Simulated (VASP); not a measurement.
# H4CN (P1) in VASP: notebook, part 2 of 2

VASP 6.6.1. Earlier steps stand in the parts before.

### Step 3. Single point, LDA

File INCAR:

```
SYSTEM = H4CN
  PREC = Accurate
  ENCUT = 520
  EDIFF = 1E-7
  ISMEAR = -1
  SIGMA = 0.002
  LREAL = Auto
  LASPH = .True.
  NELM = 60
  ALGO = Normal
  ISIF = 2
  LWAVE = .False.
  LCHARG = .False.
  GGA = CA
  NBANDS = 44
```

File KPOINTS:

```
Automatic mesh
0
Gamma
  2 2 1
  0 0 0
```

File POSCAR:

```
H4CN
1.0
    5.0420210000      0.0000000000      0.0000000000
    0.0000000000      5.1883700000      0.0000000000
   -2.5906410000      0.0000000000      6.7948920000
H C N
16 4 4
Direct
    0.8725486157      0.8647609943      0.4913102372
    0.0357097226      0.3879638499      0.9730986158
    0.3892330064      0.0708507682      0.6190826874
    0.6850418300      0.7835601547     -0.1804590860
    1.0278155578      0.5914188849      0.6163600540
   -0.0206551054      0.2046692892      0.7735369451
    0.0920316010      0.1469440306      0.4270855225
    0.9466194549      0.8403409934      0.0514062622
    0.4072039097      0.7989021600      0.4386677522
    0.5175676840      0.4810759449      1.0136437783
    0.7484196593      0.2650350688      0.4963434297
    0.3581069585      0.8443692335      0.1024004502
    0.4349542440      0.5794690818      0.6749481817
    0.4714698416      0.1712483882      0.8364960032
    0.4410852016      0.4262803154      0.2499230304
    0.7582575922      1.0462052629      0.2270676267
    0.5483780648      0.6164171021      0.5438938544
    0.4047039083      0.1942228484      0.9822378339
    0.4968365070      0.3707715525      0.4323100352
    0.5671408550      0.9524764040      0.0689930024
    0.8291890627      0.7161979581      0.5857193904
    0.1090260791      0.1821574020      0.9531277318
    0.3303760982      0.1669695878      0.4676306849
    0.7048616617      0.7836565241     -0.0163946682
```

Potentials or basis: VASP PAW LDA potentials, release 64 (H, C, N).

Command:

```sh
$ cat potpaw_LDA.64/H/POTCAR potpaw_LDA.64/C/POTCAR potpaw_LDA.64/N/POTCAR > POTCAR
$ mpirun -np 1 vasp_std > vasp.out
```

OUTCAR:

```text
SYSTEM = H4CN
   PREC = Accurate
   ENCUT = 520
   EDIFF = 1E-7
   ISMEAR = -1
   LREAL = Auto
   LASPH = .True.
   NELM = 60
   ISIF = 2
   GGA = CA

 ion  position               nearest neighbor table
   1  0.873  0.865  0.491-  21 1.10
   2  0.036  0.388  0.973-  22 1.16
   3  0.389  0.071  0.619-  23 1.15
   4  0.685  0.784  0.820-  24 1.16
   5  0.028  0.591  0.616-  21 1.15
   6  0.979  0.205  0.774-  22 1.24
   7  0.092  0.147  0.427-  23 1.14
   8  0.947  0.840  0.051-  24 1.18
   9  0.407  0.799  0.439-  17 1.27
  10  0.518  0.481  0.014-
  11  0.748  0.265  0.496-  19 1.31
  12  0.358  0.844  0.102-  20 1.29
  13  0.435  0.579  0.675-  17 1.29
  14  0.471  0.171  0.836-  18 1.23
  15  0.441  0.426  0.250-  19 1.29
  16  0.758  0.046  0.227-  20 1.30
  17  0.548  0.616  0.544-   9 1.27  13 1.29  21 1.43  19 1.48
  18  0.405  0.194  0.982-  14 1.23  22 1.43  20 1.51
  19  0.497  0.371  0.432-  15 1.29  11 1.31  23 1.43  17 1.48
  20  0.567  0.952  0.069-  12 1.29  16 1.30  24 1.39  18 1.51
  21  0.829  0.716  0.586-   1 1.10   5 1.15  17 1.43
  22  0.109  0.182  0.953-   2 1.16   6 1.24  18 1.43
  23  0.330  0.167  0.468-   7 1.14   3 1.15  19 1.43
  24  0.705  0.784  0.984-   4 1.16   8 1.18  20 1.39

  LATTYP: Found a simple monoclinic cell.
 ALAT       =     5.0420210000
 B/A-ratio  =     1.0290258609
 C/A-ratio  =     1.4326715710
 COS(beta)  =    -0.3393589795

  Lattice vectors:

 A1 = (   5.0420210000,   0.0000000000,   0.0000000000)
 A2 = (   0.0000000000,  -5.1883700000,   0.0000000000)
 A3 = (  -2.4513800000,   0.0000000000,  -6.7948920000)

Analysis of symmetry for initial positions (statically):
=====================================================================
 Subroutine PRICEL returns:
 Original cell was already a primitive cell.

 Routine SETGRP: Setting up the symmetry group for a
[... 164 lines left out ...]
  volume/ion in A,a.u.               =       7.41        49.98
  Fermi-wavevector in a.u.,A,eV,Ry     =   1.086767  2.053692 16.069340  1.181063
  Thomas-Fermi vector in A             =   2.222912
   LORBIT       =      0    0 simple, 1 ext, 2 COOP (PROOUT), +10 PAW based schemes
   GGA     = CA    functional components
   LHFCALC =     F    Hartree Fock is set to
   AEXX    =    0.0000 exact exchange contribution
   IVDW    =     0    specifies the selected vdW correction
   LEPSILON=     F    determine dielectric tensor
   LRPA    =     F    only Hartree local field effects (RPA)
 non-spin polarized calculation
  energy-cutoff  :      520.00
  volume of cell :      177.75
 maximum number of plane-waves:      4819
 NGX is ok and might be reduce to    40
   NGX = 19   NGY = 19   NGZ = 27

 number of electron      52.0000004 magnetization

 Free energy of the ion-electron system (eV)
  ---------------------------------------------------
  ext. energy  EPLUGINS =         0.00000000
  ---------------------------------------------------
  free energy    TOTEN  =      -128.54921250 eV

  energy without entropy =     -128.54921250  energy(sigma->0) =     -128.54921250

 E-fermi :   0.3964     XC(G=0):  -8.9542

 val. band max:        0.2823402016   @ k =   0.5000   0.0000  -0.0000
 cond. band min:       2.3837819538   @ k =   0.5000   0.0000  -0.0000
 fundamental gap:      2.1014417522
 Fermi energy:         0.3963673391

 k-point     1 :       0.0000    0.0000    0.0000
  band No.  band energies     occupation
      1     -17.6024      2.00000
      2     -17.2309      2.00000
      3     -16.3945      2.00000
      4     -16.2706      2.00000
      5     -12.1852      2.00000
      6     -11.8936      2.00000
[... 153 lines left out ...]
     37       7.5335      0.00000
     38       7.6960      0.00000
 [bands above 38 left out]

------------------------ aborting loop because EDIFF is reached ----------------------------------------

  FORCE on cell =-STRESS in cart. coord.  units (eV):
  Direction    XX          YY          ZZ          XY          YZ          ZX
  --------------------------------------------------------------------------------------
  -------------------------------------------------------------------------------------
  Total      -23.9027385    -16.1380030    -17.3146531     -3.9043350      4.9504121      1.6480601
  in kB     -215.4468230   -145.4595453   -156.0652561    -35.1916402     44.6204341     14.8547547
  external PRESSURE =    -172.3238748 kB  Pullay stress =       0.0000000 kB

 VOLUME and BASIS-vectors are now :
 -----------------------------------------------------------------------------
  energy-cutoff  :      520.00
  volume of cell :      177.75
      direct lattice vectors                 reciprocal lattice vectors
     5.042021000  0.000000000  0.000000000     0.198333168  0.000000000  0.075617101
     0.000000000  5.188370000  0.000000000     0.000000000  0.192738760  0.000000000
    -2.590641000  0.000000000  6.794892000     0.000000000  0.000000000  0.147169374

 POSITION                                       TOTAL-FORCE (eV/Angst)
 -----------------------------------------------------------------------------------
      3.12660      4.48670      3.33840        -1.908388     -1.686906      1.061031
     -2.34090      2.01290      6.61210         0.975887     -2.939460      0.262514
      0.35870      0.36760      4.20660         0.958790      1.898061     -2.048605
      1.33086      4.06540      5.56869        -1.211070      0.558629      2.922033
     -1.45652      3.06850      4.18810        -3.043952      1.005031     -0.390769
      2.93392      1.06190      5.25610         0.474112     -1.060759      3.596597
[... 16 lines left out ...]
      0.45430      0.86630      3.17750        -3.273068     -1.966573      1.352585
      1.00576      4.06590      6.68349         4.559572      0.006145     -1.176578
 -----------------------------------------------------------------------------------
    total drift:                                0.002946      0.005613      0.003045

  FREE ENERGIE OF THE ION-ELECTRON SYSTEM (eV)
  ---------------------------------------------------
  free  energy   TOTEN  =      -128.5492124978 eV

  energy  without entropy=     -128.5492124978  energy(sigma->0) =     -128.54921250
```

OSZICAR:

```text
N       E                     dE             d eps       ncg     rms          rms(c)
DAV:   1     0.155617299202E+03    0.15562E+03   -0.23753E+04   352   0.104E+03
DAV:   2    -0.116542811286E+03   -0.27216E+03   -0.25722E+03   444   0.215E+02
DAV:   3    -0.137497358044E+03   -0.20955E+02   -0.20740E+02   440   0.603E+01
DAV:   4    -0.137831621262E+03   -0.33426E+00   -0.33359E+00   472   0.820E+00
DAV:   5    -0.137838786993E+03   -0.71657E-02   -0.71618E-02   456   0.114E+00    0.164E+01
DAV:   6    -0.129392137038E+03    0.84466E+01   -0.17487E+01   432   0.179E+01    0.766E+00
DAV:   7    -0.128821397704E+03    0.57074E+00   -0.15053E+00   464   0.563E+00    0.482E+00
DAV:   8    -0.128567153675E+03    0.25424E+00   -0.65456E-01   448   0.395E+00    0.914E-01
DAV:   9    -0.128547593356E+03    0.19560E-01   -0.87294E-02   440   0.160E+00    0.364E-01
DAV:  10    -0.128549126779E+03   -0.15334E-02   -0.19992E-02   424   0.576E-01    0.167E-01
DAV:  11    -0.128549004277E+03    0.12250E-03   -0.15495E-03   432   0.219E-01    0.833E-02
DAV:  12    -0.128549190863E+03   -0.18659E-03   -0.43186E-04   384   0.947E-02    0.359E-02
DAV:  13    -0.128549205687E+03   -0.14824E-04   -0.71309E-05   464   0.408E-02    0.132E-02
DAV:  14    -0.128549211829E+03   -0.61413E-05   -0.13431E-05   408   0.177E-02    0.531E-03
DAV:  15    -0.128549212466E+03   -0.63693E-06   -0.13630E-06   448   0.543E-03    0.391E-03
DAV:  16    -0.128549212498E+03   -0.32260E-07   -0.55996E-07   400   0.348E-03
   1 F= -.12854921E+03 E0= -.12854921E+03  d E =0.000000E+00
```

stdout:

```text
POSCAR found type information on POSCAR H C N
 POSCAR found :  3 types and      24 ions
 scaLAPACK will be used
 LDA part: xc-table for (Slater(with rela. corr.)+CA(PZ))
 , standard interpolation
 POSCAR, INCAR and KPOINTS ok, starting setup
 FFT: planning ... GRIDC
 FFT: planning ... GRID_SOFT
 FFT: planning ... GRID
 WAVECAR not read
 entering main loop
```

It took 1.9 min on 1 thread of Intel Xeon 8259CL, shared host; peak memory 0.2 GiB.

Results:

| Quantity | Value |
| --- | --- |
| Free energy | -128.5492 eV |
| Pressure | -17.2 GPa |
| Largest force | 6.014 eV/Å |
| Band gap on the k mesh | 2.10 eV |

Forces on the atoms (eV/Å):
```
H   -1.908 -1.687  1.061
H    0.976 -2.939  0.263
H    0.959  1.898 -2.049
H   -1.211  0.559  2.922
H   -3.044  1.005 -0.391
H    0.474 -1.061  3.597
H    2.937  1.345 -0.116
H   -2.778 -0.782 -1.533
H    0.591 -2.120  1.626
H   -0.218 -3.239  0.001
H   -2.142  1.202 -1.226
H    2.590  0.778  0.204
H    2.521  0.616 -1.525
H   -1.664  0.862  0.774
H   -0.372 -1.303  2.790
H   -1.564 -1.703 -1.959
C   -2.180  2.065 -1.243
C    3.480  2.554 -2.862
C    2.200 -1.852 -1.201
C   -2.405  1.234  4.254
N    3.405  0.457  0.417
N   -1.934  4.073 -3.980
N   -3.273 -1.967  1.353
N    4.560  0.006 -1.177
```

Levels at points of the mesh, in eV from the valence-band top:
```csv
k point,band 24,band 25,band 26,band 27,band 28,band 29
"(0.00, 0.00, 0.00)",-1.14,-0.87,-0.60,2.73,3.00,4.08
"(0.50, 0.00, 0.00)",-1.35,-0.25,0.00,2.10,3.37,3.79
"(0.00, 0.50, 0.00)",-1.72,-1.01,-0.70,2.69,3.34,3.41
"(0.50, 0.50, 0.00)",-1.60,-1.38,-0.78,2.33,3.06,3.36
```

Caveat: the k points lie up to 0.92 Å⁻¹ apart, too coarse for converged energies, forces and pressures; forces of over 1 eV/Å act on the atoms, so gaps and moduli don't describe the material at rest. A k mesh can miss the band edges.

### Step 4. Single point, LDA

File INCAR:

```
ALGO = Normal
EDIFF = 1E-6
ENCUT = 520
ISIF = 2
ISMEAR = -1
LASPH = True
LCHARG = True
LELF = True
LREAL = Auto
LVHAR = True
LWAVE = False
NBANDS = 44
NELM = 100
PREC = Accurate
SIGMA = 0.002
```

File KPOINTS:

```
k-points
0
Gamma
  2 2 1
```

File POSCAR:

```
H4CN
1.0
    5.0420210000      0.0000000000      0.0000000000
    0.0000000000      5.1883700000      0.0000000000
   -2.5906410000      0.0000000000      6.7948920000
H C N
16 4 4
Direct
    0.8787203612      0.7271840674      0.4412137824
    0.0633384138      0.4034022246      0.9526420729
    0.4273925503      0.1746020426      0.6399660215
    0.5168085869      0.7084305861     -0.1724825060
    0.9559791716      0.7491370122      0.7018213093
   -0.0371387992      0.1034814402      0.8314333767
    0.1382225287      0.1876119089      0.3776366129
    0.8833171890      0.8727596528     -0.0275206729
    0.3411659676      0.6972324641      0.4350915364
    0.5010292936      0.3588410233      1.0627100475
    0.7598570639      0.2668468132      0.5261305110
    0.4163169974      0.8283140948      0.1164109746
    0.5370263994      0.5453735952      0.6602606782
    0.4537654751      0.1825621534      0.8346563860
    0.5462087041      0.2925581637      0.2912776244
    0.7315515755      0.9576610766      0.2293634689
    0.5484302728      0.5723377477      0.5309871003
    0.4033508329      0.2219772298      0.9852400892
    0.5712739153      0.3291592543      0.4461733902
    0.5462831976      0.9736198459      0.0789269351
    0.7977002216      0.7377076037      0.5515319449
    0.1243942846      0.2258898267      0.9807219894
    0.3418179291      0.1394079451      0.4741502882
    0.6684570401      0.8097148045     -0.0346731044
```

Command:

```sh
$ cat potpaw_LDA.64/H/POTCAR potpaw_LDA.64/C/POTCAR potpaw_LDA.64/N/POTCAR > POTCAR
$ mpirun -np 1 vasp_std > vasp.out
```

Wall time 1.8 min (1 thread of Intel Xeon 8259CL, shared host); peak memory 0.2 GiB.

Results (log left out):

```
Free energy            : -130.7068 eV
Pressure               : 0.5 GPa
Largest force          : 9.935 eV/Å
Band gap on the k mesh : 2.74 eV
```

Forces on the atoms (eV/Å):
```
H    0.111 -0.219  0.408
H   -1.551  2.697 -0.592
H   -1.625 -0.849 -2.717
H    1.531  2.146  2.898
H   -0.651 -0.430 -2.637
H    1.355  2.237  3.324
H    0.230  0.443  1.112
H   -2.862 -0.772 -0.498
H    1.346 -1.136  1.302
H    3.284  7.210  4.162
H    4.297 -2.685  3.046
H   -1.323  0.415 -0.040
H   -2.303 -0.964  5.146
H   -1.263  1.346  1.319
H   -0.055  1.000  0.192
H   -0.736  1.421 -1.035
C    1.940  5.080 -6.909
C   -0.424 -8.651 -4.866
C   -5.955 -2.201 -3.482
C    2.175 -2.874  1.050
N   -0.165  0.160  2.721
N   -1.641 -4.028 -3.560
N    2.921  1.480  1.753
N    1.362 -0.823 -2.100
```

Stress tensor (GPa, compression positive):
```
-0.93 -4.73 -4.27
-4.73  7.14 -2.80
-4.27 -2.80 -4.64
```

Levels at points of the mesh, in eV from the valence-band top:
```csv
k point,band 22,band 23,band 24,band 25,band 26,band 27,band 28,band 29,band 30,band 31
"(0.00, 0.00, 0.00)",-3.23,-1.72,-0.99,-0.77,-0.31,2.75,3.57,4.53,5.44,5.93
"(0.50, 0.00, 0.00)",-3.07,-1.85,-0.85,-0.54,0.00,2.74,4.02,4.53,4.80,5.25
"(0.00, 0.50, 0.00)",-3.25,-1.75,-1.20,-0.81,-0.51,3.01,3.25,4.84,5.13,5.57
"(0.50, 0.50, 0.00)",-3.17,-1.88,-1.24,-0.84,-0.26,3.54,3.77,4.30,4.56,5.07
```

Caveat: the k points lie up to 0.92 Å⁻¹ apart, too coarse for converged energies, forces and pressures; forces of over 1 eV/Å act on the atoms, so gaps and moduli don't describe the material at rest. A k mesh can miss the band edges.

### Step 5. Single point, LDA

File INCAR:

```
SYSTEM = H4CN
ALGO     = Normal         ! electronic algorithm
EDIFF    = 1E-6           ! SCF threshold, eV
ENCUT    = 520            ! plane-wave cutoff, eV
ISIF     = 2              ! what is computed and relaxed
ISMEAR   = -1             ! smearing method
LASPH    = .True.         ! aspherical terms in the spheres
LCHARG   = .False.        ! write CHGCAR
LREAL    = Auto         
LWAVE    = .False.        ! write WAVECAR
NBANDS   = 44             ! bands
NELM     = 60             ! most SCF steps
PREC     = Accurate       ! precision mode
SIGMA    = 0.05           ! smearing width, eV
```

File KPOINTS:

```
k-points
0
Gamma
  2 2 1
  0 0 0
```

File POSCAR:

```
H4CN
1.0
    5.0420210000      0.0000000000      0.0000000000
    0.0000000000      5.1883700000      0.0000000000
   -2.5906410000      0.0000000000      6.7948920000
H C N
16 4 4
Direct
    0.8925557610      0.7837721674      0.4440541513
    0.0286342551      0.3199656154      1.0618123143
    0.4495860593      0.0498807911      0.6061906503
    0.5069300316      0.7499657889     -0.1626810257
    0.9987899461      0.7422755123      0.6772145900
   -0.0534663921      0.1233142586      0.8561283976
    0.1633546446      0.2391502534      0.4599778775
    0.8237907710      0.9002442000     -0.0523922970
    0.3346980188      0.7091244456      0.4318832441
    0.4662927876      0.3778836128      1.0449761380
    0.7866665937      0.1883635901      0.5454980006
    0.4053149679      0.7755614962      0.0956159421
    0.5388391343      0.5255985984      0.6656029264
    0.4656810897      0.2060955560      0.8561872654
    0.6019537907      0.3113309190      0.3099092671
    0.6895327903      1.0631084522      0.2056397659
    0.5527657945      0.6014605743      0.5074252836
    0.3911771458      0.1790928558      0.9924661054
    0.5909104928      0.3039490245      0.4522367684
    0.5552993023      0.9494889532      0.1002959282
    0.8117728146      0.7356067513      0.5366531212
    0.0879903926      0.2200883900      0.9686982516
    0.3637591518      0.1322573371      0.4739295341
    0.6864800390      0.7844467530     -0.0364980047
```

Command:

```sh
$ cat potpaw_LDA.64/H/POTCAR potpaw_LDA.64/C/POTCAR potpaw_LDA.64/N/POTCAR > POTCAR
$ mpirun -np 1 vasp_std > vasp.out
```

Run time: 2 min. Hardware: 1 thread of Intel Xeon 8259CL, shared host; peak memory 0.2 GiB.

It converged, with:

| Property | Result |
| --- | --- |
| Free energy | -131.4408 eV |
| Pressure | -2.7 GPa |
| Largest force | 7.255 eV/Å |
| Band gap on the k mesh | 3.15 eV |

Forces on the atoms (eV/Å):
```
H    2.397  0.963 -4.001
H   -0.788  1.071  1.004
H   -0.349 -0.432  1.142
H    0.931  0.286  0.501
H   -2.230 -0.739 -2.057
H   -0.441  0.222 -0.297
H    2.613 -1.298  0.506
H    2.987  1.925 -0.923
H    1.883 -0.904  0.176
H    0.632 -0.593  1.002
H   -0.406  1.463 -0.246
H    0.397  1.996  1.710
H    1.033  1.690 -1.846
H   -1.822 -0.415  0.292
H    0.169 -0.130 -1.633
H    2.057 -0.131  3.760
C   -0.104 -3.573  2.857
C   -1.243  2.447 -2.111
C   -2.323  0.312  1.601
C   -1.382 -4.235 -5.726
N   -1.427  0.127  6.102
N    3.382 -1.991 -1.889
N   -1.398  2.737 -2.186
N   -4.568 -0.800  2.261
```

Stress tensor (GPa, compression positive):
```
-8.34  4.49 -2.17
 4.49 -5.49  0.84
-2.17  0.84  5.62
```

Levels at points of the mesh, in eV from the valence-band top:
```tsv
k point	band 23	band 24	band 25	band 26	band 27	band 28	band 29	band 30
(0.00, 0.00, 0.00)	-1.55	-1.28	-0.85	-0.33	3.21	4.30	4.65	5.49
(0.50, 0.00, 0.00)	-1.69	-1.45	-0.44	0.00	3.15	4.13	4.28	5.30
(0.00, 0.50, 0.00)	-1.71	-1.49	-0.81	-0.44	3.46	3.68	4.55	5.28
(0.50, 0.50, 0.00)	-1.68	-1.62	-0.95	-0.25	3.36	3.92	4.51	4.85
```

Caveat: the k points lie up to 0.92 Å⁻¹ apart, too coarse for converged energies, forces and pressures; the atoms stand as in a frame of molecular dynamics; forces of over 1 eV/Å act on the atoms, so gaps and moduli don't describe the material at rest. A k mesh can miss the band edges.

### Step 6. Summary

| cell | smearing | gap on the mesh (eV) | pressure (GPa) | largest force (eV/Å) |
| --- | --- | --- | --- | --- |
| as given, atomic positions A | fermi-dirac 0.002 eV | 3.61 | -6.2 | 7.05 |
| as given, atomic positions B | fermi-dirac 0.002 eV | 2.10 | -17.2 | 6.01 |
| as given, atomic positions C | fermi-dirac 0.002 eV | 2.74 | 0.5 | 9.93 |
| as given, atomic positions D | fermi-dirac 0.05 eV | 3.15 | -2.7 | 7.25 |

Alike in all rows: task single point; level LDA; potentials or basis VASP PAW LDA potentials, release 64 (H, C, N); no spin polarisation; k mesh 2 × 2 × 1; cutoff (eV) 520.

Caveats: all runs use coarse meshes; forces of over 1 eV/Å act on the atoms, so gaps and moduli don't describe the material at rest; the atoms stand as in a frame of molecular dynamics (at least some runs).

Absolute energies hang on the potentials; compare differences alone.
